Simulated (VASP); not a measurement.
# ScBC (P6_3/mmc) in VASP: notebook

Runs on ScBC. Level: r2SCAN. Tasks: relaxation of cell and atoms.

All numbers are computed with VASP 6.6.1; they aren't measurements. Logs are shortened: lines on timing, memory, paths and dates and some standing lists are left out, and cuts for length are marked.

### 1 The cell of the first run

Symmetry: P6_3/mmc, No. 194, hexagonal system. The conventional cell has a = 2.916 Å, b = 2.916 Å, c = 7.316 Å, α = 90.00°, β = 90.00°, γ = 120.00°. Sc (site symmetry -3m) has 6 B at 2.49 Å and 6 C at 2.49 Å and 6 Sc at 2.92 Å within 3.3 Å. Within 2.2 Å of B (site symmetry -6m2) lie 3 C at 1.68 Å. Within 2.2 Å of C (site symmetry -6m2) lie 3 B at 1.68 Å.

### 2 Relaxation of cell and atoms, r2SCAN, target pressure 30 GPa, at which the enthalpy is minimised

POSCAR reads:

```
ScBC
1.0
    2.9161490700      0.0000000000      0.0000000000
   -1.4580745400      2.5254591800      0.0000000000
    0.0000000000      0.0000000000      7.3161141400
Sc B C
2 2 2
Direct
    0.0000000000      0.0000000000      0.0000000000
    0.0000000000      0.0000000000      0.5000000000
    0.6666666667      0.3333333333      0.2500000000
    0.3333333333      0.6666666667      0.7500000000
    0.6666666667      0.3333333333      0.7500000000
    0.3333333333      0.6666666667      0.2500000000
```

INCAR.step1 reads:

```
SYSTEM = ScBC
PREC = Accurate ; ENCUT = 600
ISMEAR = -1 ; SIGMA = 0.15
LREAL = .False. ; LASPH = .True.
NELM = 100 ; GGA = PE
ALGO = Normal ; EDIFF = 1E-4
LWAVE = .True. ; LCHARG = .False.
```

INCAR.step2 reads:

```
SYSTEM = ScBC
PREC = Accurate ; ENCUT = 600
EDIFF = 1E-6 ; ISMEAR = -1
SIGMA = 0.15 ; LREAL = .False.
LASPH = .True. ; NELM = 100
ALGO = Normal ; ISIF = 3
LWAVE = .False. ; LCHARG = .False.
METAGGA = R2SCAN ; LMIXTAU = .True.
IBRION = 2 ; NSW = 80
EDIFFG = -0.01 ; PSTRESS = 300.0
ISTART = 1
```

KPOINTS reads:

```
Automatic mesh
0
Gamma
  9 9 3
  0 0 0
```

Potentials or basis: VASP PAW PBE potentials, release 64 (Sc_sv, B, C).

Command:

```sh
$ cat potpaw_PBE.64/Sc_sv/POTCAR potpaw_PBE.64/B/POTCAR potpaw_PBE.64/C/POTCAR > POTCAR
$ cp INCAR.step1 INCAR
$ mpirun -np 1 vasp_std > vasp.out
$ cp INCAR.step2 INCAR
$ mpirun -np 1 vasp_std > vasp.out
```

OUTCAR:

```text
SYSTEM = ScBC
   PREC = Accurate
   ENCUT = 600
   EDIFF = 1E-6
   ISMEAR = -1
   LREAL = .False.
   LASPH = .True.
   NELM = 100
   ISIF = 3
   METAGGA = R2SCAN
   IBRION = 2
   NSW = 80
   EDIFFG = -0.01
   PSTRESS = 300.0
   ISTART = 1

 ion  position               nearest neighbor table
   1  0.000  0.000  0.000-   3 2.49   5 2.49   4 2.49   6 2.49   5 2.49   6 2.49   3 2.49   4 2.49
                             3 2.49   5 2.49   4 2.49   6 2.49
   2  0.000  0.000  0.500-   3 2.49   5 2.49   4 2.49   6 2.49   5 2.49   6 2.49   3 2.49   4 2.49
                             3 2.49   5 2.49   4 2.49   6 2.49
   3  0.667  0.333  0.250-   6 1.68   6 1.68   6 1.68   1 2.49   2 2.49   1 2.49   2 2.49   1 2.49
                             2 2.49
   4  0.333  0.667  0.750-   5 1.68   5 1.68   5 1.68   2 2.49   1 2.49   1 2.49   2 2.49   2 2.49
                             1 2.49
   5  0.667  0.333  0.750-   4 1.68   4 1.68   4 1.68   1 2.49   2 2.49   1 2.49   2 2.49   1 2.49
                             2 2.49
   6  0.333  0.667  0.250-   3 1.68   3 1.68   3 1.68   2 2.49   1 2.49   1 2.49   2 2.49   2 2.49
                             1 2.49

  LATTYP: Found a hexagonal cell.
 ALAT       =     2.9161490700
 C/A-ratio  =     2.5088272116

  Lattice vectors:

 A1 = (   2.9161490700,   0.0000000000,   0.0000000000)
 A2 = (  -1.4580745400,   2.5254591800,   0.0000000000)
 A3 = (   0.0000000000,   0.0000000000,   7.3161141400)

Analysis of symmetry for initial positions (statically):
=====================================================================
 Subroutine PRICEL returns:
 Original cell was already a primitive cell.

 Routine SETGRP: Setting up the symmetry group for a
 hexagonal supercell.

 Subroutine GETGRP returns: Found 24 space group operations
 (whereof 12 operations were pure point group operations)
 out of a pool of 24 trial point group operations.

The static configuration has the point symmetry D_3d.
 The point group associated with its full space group is D_6h.

Analysis of symmetry for dynamics (positions and initial velocities):
=====================================================================
 Subroutine PRICEL returns:
 Original cell was already a primitive cell.

 Routine SETGRP: Setting up the symmetry group for a
 hexagonal supercell.

 Subroutine GETGRP returns: Found 24 space group operations
 (whereof 12 operations were pure point group operations)
 out of a pool of 24 trial point group operations.

The dynamic configuration has the point symmetry D_3d.
 The point group associated with its full space group is D_6h.

 Subroutine INISYM returns: Found 24 space group operations
 (whereof 12 operations are pure point group operations),
 and found     1 'primitive' translations

----------------------------------------------------------------------------------------

                                     Primitive cell

  volume of cell :      53.8804

  direct lattice vectors                    reciprocal lattice vectors
     2.916149070  0.000000000  0.000000000     0.342917998  0.197983799  0.000000000
    -1.458074540  2.525459180  0.000000000     0.000000000  0.395967596  0.000000000
     0.000000000  0.000000000  7.316114140     0.000000000  0.000000000  0.136684582

  length of vectors
     2.916149070  2.916149076  7.316114140     0.395967597  0.395967596  0.136684582

  position of ions in fractional coordinates (direct lattice)
     0.000000000  0.000000000  0.000000000
     0.000000000  0.000000000  0.500000000
     0.666666667  0.333333333  0.250000000
     0.333333333  0.666666667  0.750000000
     0.666666667  0.333333333  0.750000000
     0.333333333  0.666666667  0.250000000

  ion indices of the primitive-cell ions
   primitive index   ion index
                 1           1
                 2           2
                 3           3
                 4           4
                 5           5
                 6           6

----------------------------------------------------------------------------------------

 KPOINTS: Automatic mesh

Automatic generation of k-mesh.
 Grid dimensions read from file:
 generate k-points for:    9    9    3

 Generating k-lattice:

  Cartesian coordinates                     Fractional coordinates (reciprocal lattice)
     0.038102000  0.021998200  0.000000000     0.111111111 -0.000000000  0.000000000
     0.000000000  0.043996400  0.000000000     0.000000000  0.111111111  0.000000000
     0.000000000  0.000000000  0.045561527     0.000000000  0.000000000  0.333333333

  Length of vectors
     0.043996400  0.043996400  0.045561527

  Shift w.r.t. Gamma in fractional coordinates (k-lattice)
     0.000000000  0.000000000  0.000000000

 Subroutine IBZKPT returns following result:
 ===========================================

 Found     24 irreducible k-points:

 Following reciprocal coordinates:
            Coordinates               Weight
  0.000000  0.000000  0.000000      1.000000
  0.111111 -0.000000  0.000000      6.000000
  0.222222 -0.000000  0.000000      6.000000
  0.333333 -0.000000  0.000000      6.000000
  0.444444 -0.000000  0.000000      6.000000
  0.111111  0.111111  0.000000      6.000000
[... 16 lines left out ...]
  0.333333  0.222222  0.333333     24.000000
  0.333333  0.333333  0.333333      4.000000
   k-points           NKPTS =     24   k-points in BZ     NKDIM =     24   number of bands    NBANDS=     22
   number of dos      NEDOS =    301   number of ions     NIONS =      6
   total plane-waves  NPLWV =  34560
   dimension x,y,z NGX =    24 NGY =   24 NGZ =   60
   dimension x,y,z NGXF=    48 NGYF=   48 NGZF=  120
   ions per type =               2   2   2
   NGX,Y,Z   is equivalent  to a cutoff of  13.68, 13.68, 13.63 a.u.
   NGXF,Y,Z  is equivalent  to a cutoff of  27.36, 27.36, 27.27 a.u.
 SYSTEM =  ScBC
   PREC   = accura    normal or accurate (medium, high low for compatibility)
   ISTART =      1    job   : 0-new  1-cont  2-samecut
   ICHARG =      0    charge: 1-file 2-atom 10-const
   ISPIN  =      1    spin polarized calculation?
   LNONCOLLINEAR =      F non collinear calculations
   LSORBIT =      F    spin-orbit coupling
   LASPH  =      T    aspherical Exc in radial PAW
   ENCUT  =  600.0 eV  44.10 Ry    6.64 a.u.   5.82  5.82 14.61*2*pi/ulx,y,z
   NELM   =    100;   NELMIN=  2; NELMDL=  0     # of ELM steps
   EDIFF  = 0.1E-05   stopping-criterion for ELM
   LREAL  =      F    real-space projection
   EDIFFG = -.1E-01   stopping-criterion for IOM
   NSW    =     80    number of steps for IOM
   IBRION =      2    ionic relax: 0-MD 1-quasi-New 2-CG
   NFREE  =      1    steps in history (QN), initial steepest desc. (CG)
   ISIF   =      3    stress and relaxation
   ISYM   =      2    0-nonsym 1-usesym 2-fastsym
   POTIM  = 0.5000    time-step for ionic-motion
   TEBEG  =    0.0;   TEEND  =   0.0 temperature during run
   PSTRESS=  300.0 pullay stress
   NELECT =      36.0000    total number of electrons
   NUPDOWN=      -1.0000    fix difference up-down
   EMIN   =  10.00;   EMAX   =-10.00  energy-range for DOS
   EFERMI =   0.00;   METHOD = LEGACY
   ISMEAR =    -1;   SIGMA  =   0.15  broadening in eV -4-tet -1-fermi 0-gaus
   EFERMI_NEDOS =   21; number of points for ismear=-14 and -15
   IALGO  =     38    algorithm
   IMIX   =      4    mixing-type and parameters
     AMIX     =   0.40;   BMIX     =  1.00
     AMIX_MAG =   1.60;   BMIX_MAG =  1.00
  volume/ion in A,a.u.               =       8.98        60.60
  Fermi-wavevector in a.u.,A,eV,Ry     =   1.431195  2.704566 27.869074  2.048319
  Thomas-Fermi vector in A             =   2.550958
   LORBIT       =      0    0 simple, 1 ext, 2 COOP (PROOUT), +10 PAW based schemes
   METAGGA = R2SCAN    functional components
   LHFCALC =     F    Hartree Fock is set to
   AEXX    =    0.0000 exact exchange contribution
   IVDW    =     0    specifies the selected vdW correction
   LEPSILON=     F    determine dielectric tensor
   LRPA    =     F    only Hartree local field effects (RPA)
 conjugate gradient relaxation of ions
 non-spin polarized calculation
  energy-cutoff  :      600.00
  volume of cell :       53.88
 maximum number of plane-waves:      1808
 NGX is ok and might be reduce to    24
   NGX = 11   NGY = 11   NGZ = 29

--------------------------------------- Ionic step        1  -------------------------------------------

 number of electron      35.9999997 magnetization

 Free energy of the ion-electron system (eV)
  ---------------------------------------------------
  ext. energy  EPLUGINS =         0.00000000
  ---------------------------------------------------
  free energy    TOTEN  =       -61.25468360 eV

  energy without entropy =      -61.18922233  energy(sigma->0) =      -61.22195297

------------------------ aborting loop because EDIFF is reached ----------------------------------------

  FORCE on cell =-STRESS in cart. coord.  units (eV):
  Direction    XX          YY          ZZ          XY          YZ          ZX
  --------------------------------------------------------------------------------------
  -------------------------------------------------------------------------------------
  Total       -0.0905462     -0.0905462      0.2964143      0.0000000      0.0000000     -0.0000000
  in kB       -2.6924667     -2.6924668      8.8141253      0.0000000      0.0000000     -0.0000000
  external PRESSURE =    -298.8569361 kB  Pullay stress =     300.0000000 kB
[... 27 lines left out ...]
  enthalpy is  TOTEN    =       -51.1658439726 eV   P V=       10.0888396323

--------------------------------------- Ionic step        2  -------------------------------------------

 number of electron      36.0000002 magnetization

 E-fermi :  11.3992     XC(G=0): -14.8242

 val. band max:       11.2793411024   @ k =   0.1111  -0.0000   0.3333
 cond. band min:      11.5236921400   @ k =   0.3333   0.1111   0.0000
 fundamental gap:      0.2443510377
 Fermi energy:        11.3991699879

 k-point     1 :       0.0000    0.0000    0.0000
  band No.  band energies     occupation
      1     -39.5031      2.00000
      2     -39.4697      2.00000
      3     -18.3059      2.00000
      4     -17.6053      2.00000
      5     -16.2013      2.00000
      6     -16.2013      2.00000
[... 880 lines left out ...]
  enthalpy is  TOTEN    =       -51.7114607564 eV   P V=        9.1019905811

--------------------------------------- Ionic step        9  -------------------------------------------

 number of electron      36.0000003 magnetization

 Free energy of the ion-electron system (eV)
  ---------------------------------------------------
  ext. energy  EPLUGINS =         0.00000000
  ---------------------------------------------------
  free energy    TOTEN  =       -60.78629032 eV

  energy without entropy =      -60.73041700  energy(sigma->0) =      -60.75835366

 E-fermi :   9.9534     XC(G=0): -13.9761

 val. band max:        9.7408701453   @ k =   0.1111   0.1111   0.3333
 cond. band min:       9.9606926488   @ k =   0.1111  -0.0000   0.3333
 fundamental gap:      0.2198225034
 Fermi energy:         9.9534378782

 k-point     1 :       0.0000    0.0000    0.0000
  band No.  band energies     occupation
      1     -41.2021      2.00000
      2     -41.1840      2.00000
      3     -19.5942      2.00000
      4     -19.1905      2.00000
      5     -18.2877      2.00000
      6     -18.2877      2.00000
[... 622 lines left out ...]
  FREE ENERGIE OF THE ION-ELECTRON SYSTEM (eV)
  ---------------------------------------------------
  free  energy   TOTEN  =       -60.7862903208 eV

  energy  without entropy=      -60.7304169968  energy(sigma->0) =      -60.75835366

  enthalpy is  TOTEN    =       -51.7119409129 eV   P V=        9.0743494078

 reached required accuracy - stopping structural energy minimisation
```

Run time: 8.2 min. Hardware: 1 thread of Intel Xeon 6975P-C (Granite Rapids), shared host; peak memory 0.23 GiB.

Results:

```yaml
Free_energy: -60.7863 eV
Relaxed_volume: 8.08 Å³/atom
Relaxed_cell: a = 2.830 Å, b = 2.830 Å, c = 6.988 Å, α = 90.00°, β = 90.00°, γ = 120.00°
Space_group_after_relaxing_to_0.1_Å: P6_3/mmc (No. 194)
Energy_change_on_relaxing_the_run_minimises_the_enthalpy: +78.1 meV/atom
Ionic_steps: 9
Pressure_after_relaxing: 30.0 GPa
Band_gap_on_the_k_mesh: zero (bands 18 and 19 overlap by 1.18 eV)
```

The path:
```
step  energy change (eV)  largest force (eV/Å)  pressure (GPa)  volume (Å³)
   1              0.0000                0.0000            0.11        53.88
   2              2.9688                0.0000           96.50        41.85
   3              0.4224                0.0000           28.55        48.77
   4              0.4542                0.0000           29.76        48.60
   5              0.4734                0.0000           30.49        48.49
   6              0.4826                0.0000           30.68        48.39
   7              0.4877                0.0000           30.76        48.36
   8              0.4412                0.0000           29.01        48.61
   9              0.4684                0.0000           30.02        48.46
```

Final structure:
```
Sc B C
1.0
     2.82989    0.00000    0.00000
    -1.41494    2.45076    0.00000
     0.00000    0.00000    6.98771
Sc B C
2 2 2
Direct
  0.00000 0.00000 0.00000
  0.00000 0.00000 0.50000
  0.66667 0.33333 0.25000
  0.33333 0.66667 0.75000
  0.66667 0.33333 0.75000
  0.33333 0.66667 0.25000
```

Caveat: the cell is relaxed towards a set pressure, so the run minimises the enthalpy, not the energy; the PAW data sets were made with another functional, which shifts forces and pressure a little.

(Continued in part 2 of 2.)
